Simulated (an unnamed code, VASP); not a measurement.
# SnO2 (Pnnm): VASP beside the unnamed code, part 3 of 3

One calculation is typed for both programs; each brings its own data sets. How far apart do they land? Of the first pair: The cell is taken from a series of runs on this material, whose earlier steps may have relaxed, scaled, displaced or heated it; both programs get it as it stands.

VASP 6.6.1 and the unnamed code.

So far. Step 6 (VASP: single point, PBEsol, pair 2): The run ends at a pressure of 0.74 GPa, with forces up to 0.020 eV/Å.

## 9. VASP: single point, PBEsol, start cell, pair 3

Level of this step: PBEsol; plane waves and PAW (Sn_d, O) (VASP).

The same cell, functional, mesh and smearing now go to VASP, with its own data sets.

Contents of INCAR:

```
SYSTEM = SnO2
PREC = Accurate
ENCUT = 520
EDIFF = 1E-06
NELM = 120
ISMEAR = -1
SIGMA = 0.01
LREAL = Auto
ALGO = Normal
GGA = PS
NBANDS = 368
LORBIT = 11
LWAVE = .FALSE.
LCHARG = .FALSE.
ISIF = 2
ISYM = 0
LASPH = .TRUE.
GGA_COMPAT = .FALSE.
EFERMI = MIDGAP
NCORE = 2
```

Contents of POSCAR:

```
SnO2
1.0
    9.5365864104      0.0000000000      0.0000000000
    0.0000000000      9.5378713891      0.0000000000
    0.0000000000      0.0000000000      9.6341387393
Sn O
24 48
Direct
    0.2479580112      0.2544541545      0.1734062634
    0.9919679855      0.9990135115      0.9978122590
    0.2546647087      0.2432350894      0.5016666389
    0.9949627678      0.0018342667      0.3397202478
    0.2544761716      0.2511668382      0.8402604757
    0.0072759787      0.9963120702      0.6686028896
    0.2540017880      0.7502083754      0.1593714853
    0.0003856726      0.4923141452      0.9966971620
    0.2500068575      0.7565730031      0.5051582847
    0.9986945014      0.5051827398      0.3397330149
    0.2480337196      0.7543920133      0.8265319003
    0.9925652642      0.4963280387      0.6679221853
    0.7582285410      0.2491336802      0.1652979102
    0.5005198710      0.9997955519      0.9917146719
    0.7447734120      0.2483624389      0.4937104529
    0.5081912743      0.9991525363      0.3317507757
    0.7471363120      0.2543237271      0.8398598171
    0.4959917308      0.9987421722      0.6738541115
    0.7474584399      0.7518335808      0.1589641837
    0.4954048332      0.5048380088      0.0050321052
    0.7424672409      0.7463996640      0.5008057420
    0.5074187756      0.4962152253      0.3323409686
    0.7559930451      0.7448184936      0.8306046048
    0.4995973187      0.5079943734      0.6641856811
    0.1606892586      0.1556144908      0.0026538958
    0.4104900676      0.0932579151      0.1684853254
    0.1006339123      0.4092124795      0.1622707584
    0.3481094657      0.3501869404      0.9924893131
    0.1521735281      0.1553479744      0.3253698213
    0.4054099479      0.0887790331      0.4994358219
    0.1039838531      0.4054002033      0.4961848827
    0.3489991971      0.3521734424      0.3272885190
    0.1517517839      0.1597421414      0.6616891424
    0.4036813420      0.0983668118      0.8414779172
    0.1005066130      0.3956406882      0.8326577203
    0.3425943896      0.3521512152      0.6714881501
    0.1577240467      0.6504373719      0.9936036836
    0.4099334743      0.5991733131      0.1709275779
    0.0914613429      0.9073089421      0.1715098822
    0.3528028642      0.8523840035      0.0020676472
    0.1612442790      0.6522720580      0.3314421856
    0.4023381989      0.5888754179      0.5025170522
    0.1044308684      0.9064057007      0.4983430413
    0.3528743782      0.8522199208      0.3356136015
    0.1488979325      0.6588737406      0.6622440441
    0.4038241604      0.5923256636      0.8263623989
    0.0914791690      0.8979912446      0.8370936124
    0.3428036888      0.8396131247      0.6653726060
    0.6506049160      0.1553119076      0.0076310921
    0.9084615424      0.1029047216      0.1688759155
    0.5886926158      0.4043577275      0.1652597127
    0.8394677776      0.3437891817      0.9975219373
    0.6595937717      0.1553714597      0.3381511402
    0.8999296636      0.1024400477      0.5053002797
    0.5985903922      0.4105998960      0.5034596378
    0.8434523271      0.3447934938      0.3406419701
    0.6450240930      0.1544259657      0.6684261224
    0.9104805039      0.0987298907      0.8368559160
    0.6013045710      0.4087527333      0.8377128686
    0.8475700478      0.3414817486      0.6603066628
    0.6613676769      0.6543600501      0.0010015426
    0.8987984412      0.6039013072      0.1679275173
    0.5985043027      0.9107355977      0.1698692581
    0.8548427759      0.8492207191      0.9989354523
    0.6537969386      0.6615119603      0.3338948179
    0.9046007270      0.5898354853      0.4956552038
    0.6036017242      0.9001374258      0.4960513990
    0.8399594630      0.8515088607      0.3341330333
    0.6476931823      0.6568312514      0.6718533099
    0.8949943547      0.5954787780      0.8317903880
    0.5991356607      0.9094267102      0.8383910818
    0.8423371482      0.8487365440      0.6733909668
```

Contents of KPOINTS:

```
Points of the shifted mesh
1
Reciprocal
 0.2500000000  0.2500000000  0.2500000000 1
```

PAW data sets: Sn_d and O (PBE family, release 64).

Started as:

```sh
mpirun -np 8 vasp_std
```

Numbers of over 12 decimals in the logs are rounded to 6 here.

The log of the run:

```text
[banner, memory and clock lines left out]
running    8 mpi-ranks, on    1 nodes
[...]
[... a notice as in an earlier step ...]

 LDA part: xc-table for (Slater+PW92), standard interpolation
 POSCAR, INCAR and KPOINTS ok, starting setup
[...]
entering main loop
       N       E                     dE             d eps       ncg     rms          rms(c)
DAV:   1     0.139160263130E+05    0.13916E+05   -0.23133E+05   736   0.270E+03
DAV:   2     0.295841959737E+04   -0.10958E+05   -0.10509E+05   736   0.845E+02
DAV:   3    -0.103128349806E+03   -0.30615E+04   -0.28928E+04   760   0.346E+02
DAV:   4    -0.516268186552E+03   -0.41314E+03   -0.40230E+03   864   0.133E+02
[...]
DAV:  14    -0.471911718985E+03   -0.33683E-05   -0.89101E-05   872   0.342E-02    0.138E-02
DAV:  15    -0.471911719480E+03   -0.49443E-06   -0.19409E-05   992   0.282E-02    0.510E-03
DAV:  16    -0.471911719952E+03   -0.47284E-06   -0.98659E-06   664   0.940E-03
   1 F= -.47191172E+03 E0= -.47191172E+03  d E =0.000000E+00
```

Hardware: 8 MPI ranks of Intel Xeon Platinum 8259CL at 2.50GHz (Skylake/Cascade Lake), shared host.

From OUTCAR (step 9):

```text
 POSITION                                       TOTAL-FORCE (eV/Angst)
 -----------------------------------------------------------------------------------
      2.36467      2.42695      1.67062         1.351165     -0.801548     -2.204663
      9.45999      9.52846      9.61306         2.341830      1.259179      2.005827
      2.42863      2.31995      4.83313         0.010750      1.478167     -0.777854
      9.48855      0.01749      3.27291         0.079792     -0.046740     -0.965073
      2.42683      2.39560      8.09519        -0.344708     -0.209354     -1.704450
      0.06939      9.50270      6.44141        -1.109141      0.973635     -0.354737
      2.42231      7.15539      1.53541        -0.695650      0.725822      2.047765
      0.00368      4.69563      9.60232         0.086221      1.071250      0.723266
      2.38421      7.21610      4.86677         0.638503     -2.122125     -3.823338
      9.52414      4.81837      3.27303         1.232316     -0.731584     -2.577733
      2.36539      7.19529      7.96292         0.148886     -1.628102      2.135839
      9.46568      4.73391      6.43486         1.652249     -0.466167     -0.805366
      7.23091      2.37621      1.59250        -1.539022      0.324484      1.297131
      4.77325      9.53592      9.55432         0.484926      0.882239      4.282161
[...]
-----------------------------------------------------------------------------------
    total drift:                               -0.028769     -0.014352      0.035973

  FREE ENERGIE OF THE ION-ELECTRON SYSTEM (eV)
  ---------------------------------------------------
  free  energy   TOTEN  =      -471.9117199525 eV

  energy  without entropy=     -471.9117199525  energy(sigma->0) =     -471.91171995
```

The run ends at a pressure of 2.96 GPa, with forces up to 4.4 eV/Å.

## 10. Comparison

What differs besides the data sets and the points named for the pairs above, as far as they apply: the cutoff is 420 eV in the unnamed code and 520 eV in VASP (PREC = Accurate, projectors in real space). Total energies have different zeros and are not compared.

Forces on 9 of the 72 atoms, those with the largest forces and the largest differences (eV/Å; atoms numbered as in POSCAR):

| atom | unnamed code x, y, z | VASP x, y, z |
| --- | --- | --- |
| Sn2 | 2.308, 1.249, 1.966 | 2.342, 1.259, 2.006 |
| Sn9 | 0.626, -2.096, -3.769 | 0.639, -2.122, -3.823 |
| Sn10 | 1.224, -0.717, -2.524 | 1.232, -0.732, -2.578 |
| Sn14 | 0.463, 0.864, 4.231 | 0.485, 0.882, 4.282 |
| Sn15 | 0.052, 0.426, 3.368 | 0.040, 0.426, 3.427 |
| Sn17 | -0.736, -1.344, -2.646 | -0.735, -1.377, -2.689 |
| Sn21 | 1.502, 0.345, -0.138 | 1.563, 0.325, -0.115 |
| O48 | 1.852, 1.957, 0.773 | 1.899, 2.002, 0.779 |
| O66 | -1.557, 1.629, 1.779 | -1.609, 1.676, 1.804 |

The forces differ by 23 meV/Å r.m.s., which is 2.1 % of the r.m.s. force of 1.126 eV/Å (both taken over all components).

## 11. Results

* difference in gap on the k mesh (single point, PBEsol, pair 1): 0.0032 eV
* r.m.s. force difference (single point, PBEsol, pair 1): 9.4 meV/Å
* difference in gap on the k mesh (single point, PBEsol, pair 2): 0.0047 eV
* r.m.s. force difference (single point, PBEsol, start cell, pair 3): 2.1 % of the r.m.s. force

The r.m.s. force difference is 9.4 meV/Å (single point, PBEsol, pair 1), within the 12 meV/Å picked in this series as the mark of a large difference. 3 further pairs of this series are not shown here. Such differences can come from data sets, numerical settings and the points named under the comparisons, not from the functional's error against experiment.

[Lines on the potential files, build, host, timing and source positions are cut from VASP's logs without a mark.]

[Logs are printed without paths, hosts, clocks, repeated set-up lines and the standing remarks that a program may print on its own settings, such as how far it seeks lower states.]

[Hosts, paths, dates, database ids (printed as entryN), source tags and the programs' standing remarks are cut or masked in the printed files.]

[VASP runs that did not converge can be left out without a line of their own.]
